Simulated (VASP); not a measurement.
# GaAg3 (Pm-3m) in VASP: a series of runs, part 2 of 2

VASP 6.6.1.

### Step 3. Single point, PBEsol

The input, INCAR:

```
SYSTEM = GaAg3
PREC = Accurate
ENCUT = 520
EDIFF = 1E-7
ISMEAR = -1
SIGMA = 0.15
LREAL = .FALSE.
LASPH = .TRUE.
NELM = 60
ALGO = Normal
ISIF = 2
LWAVE = .FALSE.
LCHARG = .TRUE.
GGA = PS
LELF = .TRUE.
LVHAR = .TRUE.
NBANDS = 31
```

The input, KPOINTS:

```
regular mesh
0
G
  6 6 6
  0 0 0
```

The input, POSCAR:

```
GaAg3
1.0
    4.0812950000      0.0000000000      0.0000000000
    0.0000000000      4.0812950000      0.0000000000
    0.0000000000      0.0000000000      4.0812950000
Ga Ag
1 3
Direct
    0.0000000000      0.0000000000      0.0000000000
    0.5000000000      0.0000000000      0.5000000000
    0.0000000000      0.5000000000      0.5000000000
    0.5000000000      0.5000000000      0.0000000000
```

Potentials or basis: VASP PAW PBE potentials, release 64 (Ga_d, Ag).

On the command line:

```console
$ cat potpaw_PBE.64/Ga_d/POTCAR potpaw_PBE.64/Ag/POTCAR > POTCAR
$ mpirun -np 1 vasp_std > vasp.out
```

OUTCAR:

```text
SYSTEM = GaAg3
   PREC = Accurate
   ENCUT = 520
   EDIFF = 1E-7
   ISMEAR = -1
   LREAL = .FALSE.
   LASPH = .TRUE.
   NELM = 60
   ISIF = 2
   GGA = PS

 ion  position               nearest neighbor table
   1  0.000  0.000  0.000-   2 2.89   3 2.89   4 2.89   2 2.89   3 2.89   3 2.89   4 2.89   3 2.89
                             2 2.89   4 2.89   2 2.89   4 2.89
   2  0.500  0.000  0.500-   1 2.89   3 2.89   4 2.89   1 2.89   4 2.89   3 2.89   4 2.89   4 2.89
                             1 2.89   3 2.89   1 2.89   3 2.89
   3  0.000  0.500  0.500-   1 2.89   2 2.89   4 2.89   1 2.89   4 2.89   1 2.89   2 2.89   1 2.89
                             2 2.89   4 2.89   4 2.89   2 2.89
   4  0.500  0.500  0.000-   1 2.89   2 2.89   3 2.89   2 2.89   3 2.89   1 2.89   2 2.89   2 2.89
                             1 2.89   3 2.89   3 2.89   1 2.89

  LATTYP: Found a simple cubic cell.
 ALAT       =     4.0812950000

  Lattice vectors:

 A1 = (   4.0812950000,   0.0000000000,   0.0000000000)
 A2 = (   0.0000000000,   4.0812950000,   0.0000000000)
 A3 = (   0.0000000000,   0.0000000000,   4.0812950000)

Analysis of symmetry for initial positions (statically):
=====================================================================
 Subroutine PRICEL returns:
 Original cell was already a primitive cell.

 Routine SETGRP: Setting up the symmetry group for a
 simple cubic supercell.

 Subroutine GETGRP returns: Found 48 space group operations
 (whereof 48 operations were pure point group operations)
 out of a pool of 48 trial point group operations.

The static configuration has the point symmetry O_h .

Analysis of symmetry for dynamics (positions and initial velocities):
=====================================================================
 Subroutine PRICEL returns:
 Original cell was already a primitive cell.

 Routine SETGRP: Setting up the symmetry group for a
 simple cubic supercell.
[... 120 lines left out ...]
   EFERMI_NEDOS =   21; number of points for ismear=-14 and -15
   IALGO  =     38    algorithm
   IMIX   =      4    mixing-type and parameters
     AMIX     =   0.40;   BMIX     =  1.00
     AMIX_MAG =   1.60;   BMIX_MAG =  1.00
  volume/ion in A,a.u.               =      17.00       114.69
  Fermi-wavevector in a.u.,A,eV,Ry     =   1.437241  2.715991 28.105015  2.065660
  Thomas-Fermi vector in A             =   2.556340
   LORBIT       =      0    0 simple, 1 ext, 2 COOP (PROOUT), +10 PAW based schemes
   GGA     = PS    functional components
   LHFCALC =     F    Hartree Fock is set to
   AEXX    =    0.0000 exact exchange contribution
   IVDW    =     0    specifies the selected vdW correction
   LEPSILON=     F    determine dielectric tensor
   LRPA    =     F    only Hartree local field effects (RPA)
 non-spin polarized calculation
  energy-cutoff  :      520.00
  volume of cell :       67.98
 maximum number of plane-waves:      1856
   NGX = 15   NGY = 15   NGZ = 15

 number of electron      46.0000025 magnetization

 Free energy of the ion-electron system (eV)
  ---------------------------------------------------
  ext. energy  EPLUGINS =         0.00000000
  ---------------------------------------------------
  free energy    TOTEN  =       -13.38760790 eV

  energy without entropy =      -13.27065003  energy(sigma->0) =      -13.32912897

 E-fermi :   8.0455     XC(G=0): -12.2578

 val. band max:        8.0315314644   @ k =   0.5000   0.3333   0.1667
 cond. band min:       8.0805634549   @ k =   0.3333   0.1667   0.0000
 fundamental gap:      0.0490319905
 Fermi energy:         8.0455186325

 k-point     1 :       0.0000    0.0000    0.0000
  band No.  band energies     occupation
      1      -6.9792      2.00000
      2      -6.9792      2.00000
      3      -6.9689      2.00000
      4      -6.9689      2.00000
      5      -6.9689      2.00000
      6      -1.5067      2.00000
[... 669 lines left out ...]
     30      21.0430      0.00000
     31      21.0430      0.00000

------------------------ aborting loop because EDIFF is reached ----------------------------------------

  FORCE on cell =-STRESS in cart. coord.  units (eV):
  Direction    XX          YY          ZZ          XY          YZ          ZX
  --------------------------------------------------------------------------------------
  -------------------------------------------------------------------------------------
  Total       -1.5395116     -1.5395116     -1.5395116     -0.0000000      0.0000000      0.0000000
  in kB      -36.2826998    -36.2826998    -36.2826998     -0.0000000      0.0000000      0.0000000
  external PRESSURE =     -36.2826998 kB  Pullay stress =       0.0000000 kB

 VOLUME and BASIS-vectors are now :
 -----------------------------------------------------------------------------
  energy-cutoff  :      520.00
  volume of cell :       67.98
      direct lattice vectors                 reciprocal lattice vectors
     4.081295000  0.000000000  0.000000000     0.245020269  0.000000000  0.000000000
     0.000000000  4.081295000  0.000000000     0.000000000  0.245020269  0.000000000
     0.000000000  0.000000000  4.081295000     0.000000000  0.000000000  0.245020269

 POSITION                                       TOTAL-FORCE (eV/Angst)
 -----------------------------------------------------------------------------------
      0.00000      0.00000      0.00000         0.000000      0.000000      0.000000
      2.04065      0.00000      2.04065         0.000000      0.000000      0.000000
      0.00000      2.04065      2.04065         0.000000      0.000000      0.000000
      2.04065      2.04065      0.00000         0.000000      0.000000      0.000000
 -----------------------------------------------------------------------------------
    total drift:                                0.000000      0.000000     -0.000000

  FREE ENERGIE OF THE ION-ELECTRON SYSTEM (eV)
  ---------------------------------------------------
  free  energy   TOTEN  =       -13.3876078997 eV

  energy  without entropy=      -13.2706500345  energy(sigma->0) =      -13.32912897
```

It took 32 s on 1 thread of AMD EPYC 7R13 (Zen 3), shared host; peak memory 0.15 GiB.

What came out:

```
Free energy            : -13.3876 eV
Pressure               : -3.6 GPa
Band gap on the k mesh : none (metal or under the smearing width)
```

Levels at points of the mesh, in eV from the Fermi level:
| k point | band 20 | band 21 | band 22 | band 23 | band 24 | band 25 | band 26 | band 27 |
| --- | --- | --- | --- | --- | --- | --- | --- | --- |
| (0.00, 0.00, 0.00) | -3.08 | -3.08 | -0.27 | -0.27 | -0.27 | 2.00 | 5.09 | 5.09 |
| (0.50, 0.00, 0.00) | -4.12 | -3.72 | -3.08 | 2.57 | 3.06 | 3.06 | 4.47 | 4.47 |
| (0.50, 0.50, 0.00) | -4.09 | -3.26 | -2.58 | -1.49 | -1.49 | 4.87 | 4.99 | 7.10 |
| (0.50, 0.50, 0.50) | -3.31 | -2.30 | -2.30 | -2.30 | -1.13 | -0.74 | 2.25 | 2.25 |

Caveat: the PAW data sets were made with another functional, which shifts forces and pressure a little.
